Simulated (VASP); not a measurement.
## A VASP study of RbTe2 (MS2): structure first, properties next

Aim: relax RbTe2, then compute properties on the relaxed cell. The steps: rough relaxation of the start cell, full relaxation (MS2), second relaxation, single point with fields (MS2), bands along the symmetry lines (MS2), density of states (MS2) and elastic constants (MS2). The cell is invented: it takes the structure of a Materials Project entry for CuTe2 (space group 164 there), with some of its atoms replaced by other elements, volume scaled by an estimate. It may not be a known or stable phase.

Method: MS2; plane waves and PAW (Te, Rb_sv); invented cell, in VASP 6.6.1.

## 1. The starting structure

Before any relaxation, the start is as follows. It takes space group P-3m1 (No. 164, trigonal). The conventional cell has a = 4.421 Å, b = 4.421 Å, c = 5.672 Å, α = 90.00°, β = 90.00°, γ = 120.00°. Nearest to Te lie 3 Rb at 2.99 Å. Nearest to Rb lie 6 Te at 2.99 Å. It derives from CuTe2. it takes the structure of a Materials Project entry for CuTe2 (space group 164 there), with some of its atoms replaced by other elements, volume scaled by an estimate. Farther neighbours and most contacts between anions are not listed.

As a file:

```cif
data_structure
_symmetry_space_group_name_H-M 'P-3m1'
_symmetry_Int_Tables_number 164
_cell_length_a 4.4210
_cell_length_b 4.4210
_cell_length_c 5.6725
_cell_angle_alpha 90.000
_cell_angle_beta 90.000
_cell_angle_gamma 120.000
_cell_volume 96.02
loop_
_atom_site_label
_atom_site_type_symbol
_atom_site_symmetry_multiplicity
_atom_site_Wyckoff_symbol
_atom_site_fract_x
_atom_site_fract_y
_atom_site_fract_z
_atom_site_occupancy
Te1 Te 2 d 0.33333 0.66667 0.27334 1
Rb1 Rb 1 a 0.00000 0.00000 0.00000 1
```

## 2. Rough relaxation of the start cell

The start is only an estimate, so a cheap relaxation brings it near a minimum before any careful run.

Input file INCAR:

```
SYSTEM = RbTe2
PREC = Normal
ENCUT = 400
EDIFF = 1E-05
NELM = 60
ISMEAR = 0
SIGMA = 0.05
LREAL = .FALSE.
ALGO = Normal
METAGGA = MS2
LASPH = .TRUE.
NBANDS = 16
LORBIT = 11
LWAVE = .FALSE.
LCHARG = .FALSE.
IBRION = 2
NSW = 40
ISIF = 3
EDIFFG = -0.04
```

Input file POSCAR:

```
RbTe2
1.0
    4.4209850000      0.0000000000      0.0000000000
   -2.2104930000      3.8286850000      0.0000000000
    0.0000000000      0.0000000000      5.6724790000
Te Rb
2 1
Direct
    0.3333333300      0.6666666700      0.2733419500
    0.6666666700      0.3333333300      0.7266580500
    0.0000000000      0.0000000000      0.0000000000
```

Input file KPOINTS:

```
Automatic mesh
0
Gamma
4 4 3
0 0 0
```

PAW data sets: Te and Rb_sv (PBE family, release 64).

Started as:

```
$ mpirun -np 1 vasp_std
```

What it wrote:

```text
[banner, memory and clock lines left out]
running    1 mpi-ranks, on    1 nodes
 distrk:  each k-point on    1 cores,    1 groups
 distr:  one band on    1 cores,    1 groups

 POSCAR found type information on POSCAR TeRb
 POSCAR found :  2 types and       3 ions
|                                                                             |
|               ----> ADVICE to this user running VASP <----                  |
|                                                                             |
|     You enforced a specific xc type in the INCAR file but a different       |
|     [... a line on the potential file left out ...]
|     I HOPE YOU KNOW WHAT YOU ARE DOING!                                     |
|                                                                             |

 LDA part: xc-table for (None), standard interpolation
 POSCAR, INCAR and KPOINTS ok, starting setup
 FFT: planning ... GRIDC
 FFT: planning ... GRID_SOFT
 FFT: planning ... GRID
 WAVECAR not read
 entering main loop
       N       E                     dE             d eps       ncg     rms          rms(c)
DAV:   1     0.729333224629E+02    0.72933E+02   -0.69011E+03   288   0.833E+02
DAV:   2    -0.114805554086E+02   -0.84414E+02   -0.82645E+02   384   0.155E+02
DAV:   3    -0.166345935025E+02   -0.51540E+01   -0.51059E+01   472   0.403E+01
DAV:   4    -0.166921917268E+02   -0.57598E-01   -0.57572E-01   320   0.485E+00
DAV:   5    -0.166932173948E+02   -0.10257E-02   -0.10256E-02   464   0.539E-01    0.171E+01
DAV:   6     0.340800106285E+01    0.20101E+02   -0.50309E+01   360   0.298E+01    0.922E+00
DAV:   7     0.243996403948E+01   -0.96804E+00   -0.72968E+00   416   0.126E+01    0.624E+00
DAV:   8     0.290069012956E+01    0.46073E+00   -0.30417E-01   352   0.481E+00    0.345E+00
DAV:   9     0.311517890325E+01    0.21449E+00   -0.86969E-01   360   0.454E+00    0.141E+00
DAV:  10     0.309066669072E+01   -0.24512E-01   -0.74117E-02   472   0.117E+00    0.115E+00
DAV:  11     0.310787837368E+01    0.17212E-01   -0.25618E-02   448   0.112E+00    0.212E-01
DAV:  12     0.310608017716E+01   -0.17982E-02   -0.11757E-02   384   0.451E-01    0.177E-01
DAV:  13     0.310597227341E+01   -0.10790E-03   -0.81769E-04   448   0.157E-01    0.138E-01
DAV:  14     0.310635566500E+01    0.38339E-03   -0.81695E-04   384   0.166E-01    0.176E-02
DAV:  15     0.310631648432E+01   -0.39181E-04   -0.14258E-04   480   0.505E-02    0.248E-02
DAV:  16     0.310632067577E+01    0.41915E-05   -0.41781E-06   216   0.202E-02
   1 F= 0.31063207E+01 E0= 0.31085104E+01  d E =0.310632E+01
 curvature:   0.00 expect dE= 0.000E+00 dE for cont linesearch  0.000E+00
 trial: gam= 0.00000 g(F)=  0.612E+00 g(S)=  0.267E+01 ort = 0.000E+00 (trialstep = 0.100E+01)
 search vector abs. value=  0.329E+01
 bond charge predicted
       N       E                     dE             d eps       ncg     rms          rms(c)
DAV:   1    -0.483732309884E+01   -0.79436E+01   -0.19795E+02   400   0.704E+01    0.187E+01
DAV:   2     0.912145387661E+00    0.57495E+01   -0.47018E+01   416   0.285E+01    0.693E+00
DAV:   3     0.179569040353E+01    0.88355E+00   -0.64402E+00   368   0.124E+01    0.473E+00
DAV:   4     0.152421332246E+01   -0.27148E+00   -0.16305E+00   480   0.547E+00    0.215E+00
DAV:   5     0.149860046594E+01   -0.25613E-01   -0.69556E-02   400   0.196E+00    0.126E+00
DAV:   6     0.150017758511E+01    0.15771E-02   -0.47385E-02   440   0.167E+00    0.559E-01
DAV:   7     0.150055156179E+01    0.37398E-03   -0.39496E-03   448   0.503E-01    0.145E-01
DAV:   8     0.150045654284E+01   -0.95019E-04   -0.41933E-04   344   0.169E-01    0.815E-02
DAV:   9     0.150048598247E+01    0.29440E-04   -0.15174E-04   456   0.890E-02    0.205E-02
DAV:  10     0.150046482072E+01   -0.21162E-04   -0.32994E-05   336   0.401E-02    0.824E-03
DAV:  11     0.150046134806E+01   -0.34727E-05   -0.21716E-06   264   0.107E-02
   2 F= 0.15004613E+01 E0= 0.15062510E+01  d E =-.160586E+01
[... from here on, the cycles between the ionic steps are left out ...]
   3 F= 0.14578929E+01 E0= 0.14648297E+01  d E =-.164843E+01
   4 F= 0.14583013E+01 E0= 0.14653414E+01  d E =-.164802E+01
   5 F= 0.14451513E+01 E0= 0.14524425E+01  d E =-.166117E+01
   6 F= 0.12387848E+01 E0= 0.12453691E+01  d E =-.206367E+00
   7 F= 0.64997439E+00 E0= 0.65208192E+00  d E =-.795177E+00
   8 F= -.29157918E+00 E0= -.28997228E+00  d E =-.173673E+01
   9 F= 0.17638507E+00 E0= 0.17749351E+00  d E =-.126877E+01
  10 F= -.30760568E+00 E0= -.30599878E+00  d E =-.175276E+01
  11 F= -.75979436E+00 E0= -.75813668E+00  d E =-.452189E+00
  12 F= -.92562997E+00 E0= -.92264638E+00  d E =-.618024E+00
  13 F= -.94570668E+00 E0= -.94354887E+00  d E =-.638101E+00
  14 F= -.94630048E+00 E0= -.94406297E+00  d E =-.638695E+00
  15 F= -.94628346E+00 E0= -.94393402E+00  d E =-.638678E+00
  16 F= -.95977836E+00 E0= -.95716256E+00  d E =-.134949E-01
  17 F= -.98639457E+00 E0= -.98309245E+00  d E =-.401111E-01
  18 F= -.95026000E+00 E0= -.94740110E+00  d E =-.397655E-02
  19 F= -.98866081E+00 E0= -.98512751E+00  d E =-.423774E-01
  20 F= -.99910637E+00 E0= -.99552588E+00  d E =-.104456E-01
  21 F= -.10274308E+01 E0= -.10237429E+01  d E =-.387700E-01
  22 F= -.10700392E+01 E0= -.10663035E+01  d E =-.813784E-01
  23 F= -.10963619E+01 E0= -.10929871E+01  d E =-.107701E+00
  24 F= -.11141970E+01 E0= -.11123671E+01  d E =-.178351E-01
  25 F= -.11147796E+01 E0= -.11129392E+01  d E =-.184177E-01
  26 F= -.11181692E+01 E0= -.11163326E+01  d E =-.338950E-02
  27 F= -.11198648E+01 E0= -.11180254E+01  d E =-.508512E-02
 curvature:  -2.77 expect dE=-0.321E-02 dE for cont linesearch -0.143E-05
 trial: gam= 0.43400 g(F)=  0.366E-04 g(S)=  0.112E-02 ort =-0.675E-04 (trialstep = 0.135E+01)
 search vector abs. value=  0.276E-02
 bond charge predicted
       N       E                     dE             d eps       ncg     rms          rms(c)
DAV:   1    -0.112158995247E+01   -0.17229E-02   -0.17524E-01   328   0.240E+00    0.307E-01
DAV:   2    -0.112082688725E+01    0.76307E-03   -0.53816E-03   344   0.484E-01    0.144E-01
DAV:   3    -0.112038662776E+01    0.44026E-03   -0.90045E-04   376   0.189E-01    0.516E-02
DAV:   4    -0.112036696000E+01    0.19668E-04   -0.41517E-04   464   0.111E-01    0.271E-02
DAV:   5    -0.112036264216E+01    0.43178E-05   -0.16611E-05   368   0.301E-02
  28 F= -.11203626E+01 E0= -.11182456E+01  d E =-.497874E-03
 trial-energy change:   -0.000498  1 .order   -0.000566   -0.001528    0.000396
 step:   1.0198(harm=  1.0730)  dis= 0.00702  next Energy=    -1.120412 (dE=-0.547E-03)
 reached required accuracy - stopping structural energy minimisation
```

It took 14 min on 1 MPI rank of AMD EPYC 7R43, shared host; peak memory 0.12 GiB.

The logs omit lines about the potential files and the build; timing stands in the text.

From OUTCAR (step 2):

```text
ion  position               nearest neighbor table
   1  0.333  0.667  0.273-   3 2.99   3 2.99   3 2.99   2 3.62   2 3.62   2 3.62
   2  0.667  0.333  0.727-   3 2.99   3 2.99   3 2.99   1 3.62   1 3.62   1 3.62
   3  0.000  0.000  0.000-   1 2.99   2 2.99   2 2.99   1 2.99   1 2.99   2 2.99

  LATTYP: Found a hexagonal cell.
 ALAT       =     4.4209850000
 C/A-ratio  =     1.2830803543

 Subroutine GETGRP returns: Found 12 space group operations
 (whereof 12 operations were pure point group operations)

The static configuration has the point symmetry D_3d.

 Found      9 irreducible k-points:

   k-points           NKPTS =      9   k-points in BZ     NKDIM =      9   number of bands    NBANDS=     16

   dimension x,y,z NGX =    24 NGY =   24 NGZ =   28
   dimension x,y,z NGXF=    48 NGYF=   48 NGZF=   56

   ENCUT  =  400.0 eV  29.40 Ry    5.42 a.u.   7.21  7.21  9.25*2*pi/ulx,y,z

   NELECT =      21.0000    total number of electrons

 k-points in reciprocal lattice and weights: Automatic mesh
   0.00000000  0.00000000  0.00000000       0.021
   0.25000000  0.00000000  0.00000000       0.125
   0.50000000  0.00000000  0.00000000       0.062
   0.25000000  0.25000000  0.00000000       0.125
   0.00000000  0.00000000  0.33333333       0.042
   0.25000000  0.00000000  0.33333333       0.125
   0.00000000  0.25000000  0.33333333       0.125
   0.50000000  0.00000000  0.33333333       0.125
   0.25000000  0.25000000  0.33333333       0.250

 average (electrostatic) potential at core
       1 -91.9083       2 -91.9083       3 -37.4161

 E-fermi :   4.5749

 k-point     1 :       0.0000    0.0000    0.0000
  band No.  band energies     occupation
    ...
      6      -5.9175      2.00000
      7       0.6542      2.00000
      8       0.6542      2.00000
      9       3.5836      2.00000
     10       3.5836      2.00000
     11       7.5252      0.00000
     12       7.7495      0.00000
     13       8.8719      0.00000
     14      10.1465      0.00000
     15      12.4062      0.00000
    ...

 k-point     2 :       0.2500    0.0000    0.0000
  band No.  band energies     occupation
    ...
      6      -6.1961      2.00000
      7       0.6557      2.00000
      8       1.1020      2.00000
      9       3.1400      2.00000
     10       3.8279      2.00000
     11       7.6399      0.00000
     12       8.4806      0.00000
     13       8.6585      0.00000
     14      10.1667      0.00000
     15      10.8862      0.00000
    ...

 k-point     3 :       0.5000    0.0000    0.0000
  band No.  band energies     occupation
    ...
      6      -6.3569      2.00000
      7       0.6579      2.00000
      8       1.1422      2.00000
      9       3.5210      2.00000
     10       4.1088      2.00000
     11       7.8456      0.00000
     12       8.0665      0.00000
     13       8.3508      0.00000
     14       9.4512      0.00000
     15      10.1802      0.00000
    ...

  Total        0.0534609      0.0534609     -0.0851296     -0.0000000     -0.0000000      0.0000000
  in kB        0.8766611      0.8766608     -1.3959692     -0.0000002     -0.0000000      0.0000000
  external PRESSURE =       0.1191176 kB  Pullay stress =       0.0000000 kB

  energy-cutoff  :      400.00
  volume of cell :       97.70
      direct lattice vectors                 reciprocal lattice vectors
     5.994350267 -0.000000225 -0.000000000     0.166823755  0.096315779  0.000000000
    -2.997176006  5.191259041  0.000000000     0.000000007  0.192631501 -0.000000000
    -0.000000000  0.000000000  3.139790099     0.000000000 -0.000000000  0.318492628

 POSITION                                       TOTAL-FORCE (eV/Angst)
 -----------------------------------------------------------------------------------
     -0.00000      3.46084      1.57188         0.000000     -0.000000     -0.004060
      2.99717      1.73042      1.56791        -0.000000      0.000000      0.004060
      5.99435     -0.00000     -0.00000        -0.000000     -0.000000      0.000000
 -----------------------------------------------------------------------------------
    total drift:                                0.000000     -0.000000     -0.000000

  FREE ENERGIE OF THE ION-ELECTRON SYSTEM (eV)
  ---------------------------------------------------
  free  energy   TOTEN  =        -1.1203626422 eV

  energy  without entropy=       -1.1161285033  energy(sigma->0) =       -1.11824557

 reached required accuracy - stopping structural energy minimisation

 total charge
# of ion       s       p       d       tot
------------------------------------------
    1        1.441   1.862   0.030   3.333
    2        1.441   1.862   0.030   3.333
    3        1.960   5.432   0.040   7.432
--------------------------------------------------
tot          4.842   9.156   0.100  14.099

[... 3 further parts left out ...]
```

This run has no spin polarisation. Its electron count is odd, so without a moment it is a metal by construction. The k-mesh is coarse for a metal. This relaxation is a rough one on cheap settings, only to bring the start near its minimum. The PAW data sets were made with PBE, which is usual practice but a small mismatch for other functionals. The run keeps the 12 symmetry operations of its start, so it cannot find a distortion of lower symmetry.

Relaxation path (22 of 28):

```tsv
step	energy less that of the first step (eV)	largest force (eV/Å)	pressure (GPa)	volume (Å³)
1	0.0000	2.5193	11.11	96.02
2	-1.6059	0.9770	-0.24	129.82
4	-1.6480	0.6909	-1.87	147.01
5	-1.6612	0.7744	-1.43	140.67
6	-1.8675	0.7468	-1.26	134.88
7	-2.4563	1.5158	-0.33	116.89
9	-2.9299	0.8807	4.96	89.52
10	-3.4139	0.5513	9.83	80.13
11	-3.8661	0.4833	4.06	87.64
13	-4.0520	0.4735	-0.25	98.12
14	-4.0526	0.4711	-0.40	98.72
15	-4.0526	0.4704	-0.52	99.11
16	-4.0661	0.4643	-0.24	98.65
18	-4.0566	0.2939	2.71	94.44
19	-4.0950	0.3924	0.98	96.65
20	-4.1054	0.3793	0.87	96.90
22	-4.1764	0.2349	-0.08	99.11
23	-4.2027	0.0226	-1.17	102.11
24	-4.2205	0.0618	-0.52	99.52
25	-4.2211	0.0772	-0.40	99.07
27	-4.2262	0.0195	0.19	97.36
28	-4.2267	0.0041	0.01	97.70
```

```tsv
cell as run	before	after	change
a (Å)	4.421	5.994	+35.6 %
b (Å)	4.421	5.994	+35.6 %
c (Å)	5.672	3.140	-44.6 %
volume (Å³/atom)	32.01	32.57	+1.8 %
```

The atoms that moved most (Å, as changes of fractional coordinates times the final cell):

```tsv
atom	dx	dy	dz	length
Te2	0.000	0.000	-0.714	0.714
Te1	0.000	0.000	0.714	0.714
```

Final coordinates:

```xyz
3
Lattice="5.9944 0.0000 0.0000 -2.9972 5.1913 0.0000 0.0000 0.0000 3.1398" Properties=species:S:1:pos:R:3 pbc="T T T"
Te    0.0000    3.4608    1.5719
Te    2.9972    1.7304    1.5679
Rb    0.0000    0.0000    0.0000
```

This step gave:

* electrons: 21
* bands: 16
* irreducible k-points: 9
* symmetry operations: 12
* free energy (TOTEN): -1.120 eV
* energy at zero smearing: -1.118 eV
* Fermi energy: 4.575 eV
* pressure: 0.01191 GPa
* metallic: yes
* SCF cycles over all ionic steps: 221

It ends with a largest force of 0.004 eV/Å and a pressure of 0.01 GPa.

(Continued in part 2 of 3.)

[Lines on the potential files, build, host, timing and source positions are cut from VASP's logs without a mark.]

[Logs are printed without paths, hosts, clocks, repeated set-up lines and the standing remarks that a program may print on its own settings, such as how far it seeks lower states.]

[Hosts, paths, dates, database ids (printed as entryN), source tags and the programs' standing remarks are cut or masked in the printed files.]

[A measured line is paired with the nearest computed mode of its activity, which favours agreement.]

[In band tables of VASP the shares of atoms and orbitals are scaled to a sum of 1 inside the atoms' spheres.]
